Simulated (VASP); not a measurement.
# Sb3Au: single point with PBEsol

Sb3Au:

```
Sb Au
1.0
    -3.04000    3.04000    3.04000
     3.04000   -3.04000    3.04000
     3.04000    3.04000   -3.04000
Sb Au
3 1
Cartesian
  3.0400 0.0000 0.0000
  0.0000 3.0400 0.0000
  0.0000 0.0000 3.0400
  0.0000 0.0000 0.0000
```

| Quantity | Value |
| --- | --- |
| Program | VASP 6.6.1 |
| Task | single point |
| Functional | PBEsol |
| Potentials or basis | VASP PAW PBE potentials, release 64 (Sb, Au) |
| Cutoff | 520 eV |
| k mesh | 10 × 10 × 10 |
| Occupations | gaussian, width 0.1 eV |
| Spin | no spin polarisation |

```
Pressure               : -6.4 GPa
Band gap on the k mesh : none (metal or under the smearing width)
```

Levels at points of the mesh, in eV from the Fermi level:
```
           k point  band 10  band 11  band 12  band 13  band 14  band 15  band 16  band 17
(0.00, 0.00, 0.00)    -3.24    -3.24    -1.38    -1.38    -1.38    -1.07     3.77     3.77
(0.50, 0.00, 0.00)    -2.75    -2.02    -0.46    -0.10     0.08     0.97     2.50     4.66
(0.50, 0.50, 0.50)    -3.42    -3.42    -0.08    -0.08    -0.08     0.04     5.95     5.95
```

It took 43 s on 1 thread of Intel(R) Xeon(R) 6975P-C (Granite Rapids), on a shared host, peak memory 0.3 GiB.

Caveat: the PAW data sets were made with another functional, which shifts forces and pressure a little. Spin-orbit coupling is left out, which matters for the levels of Au, Sb.
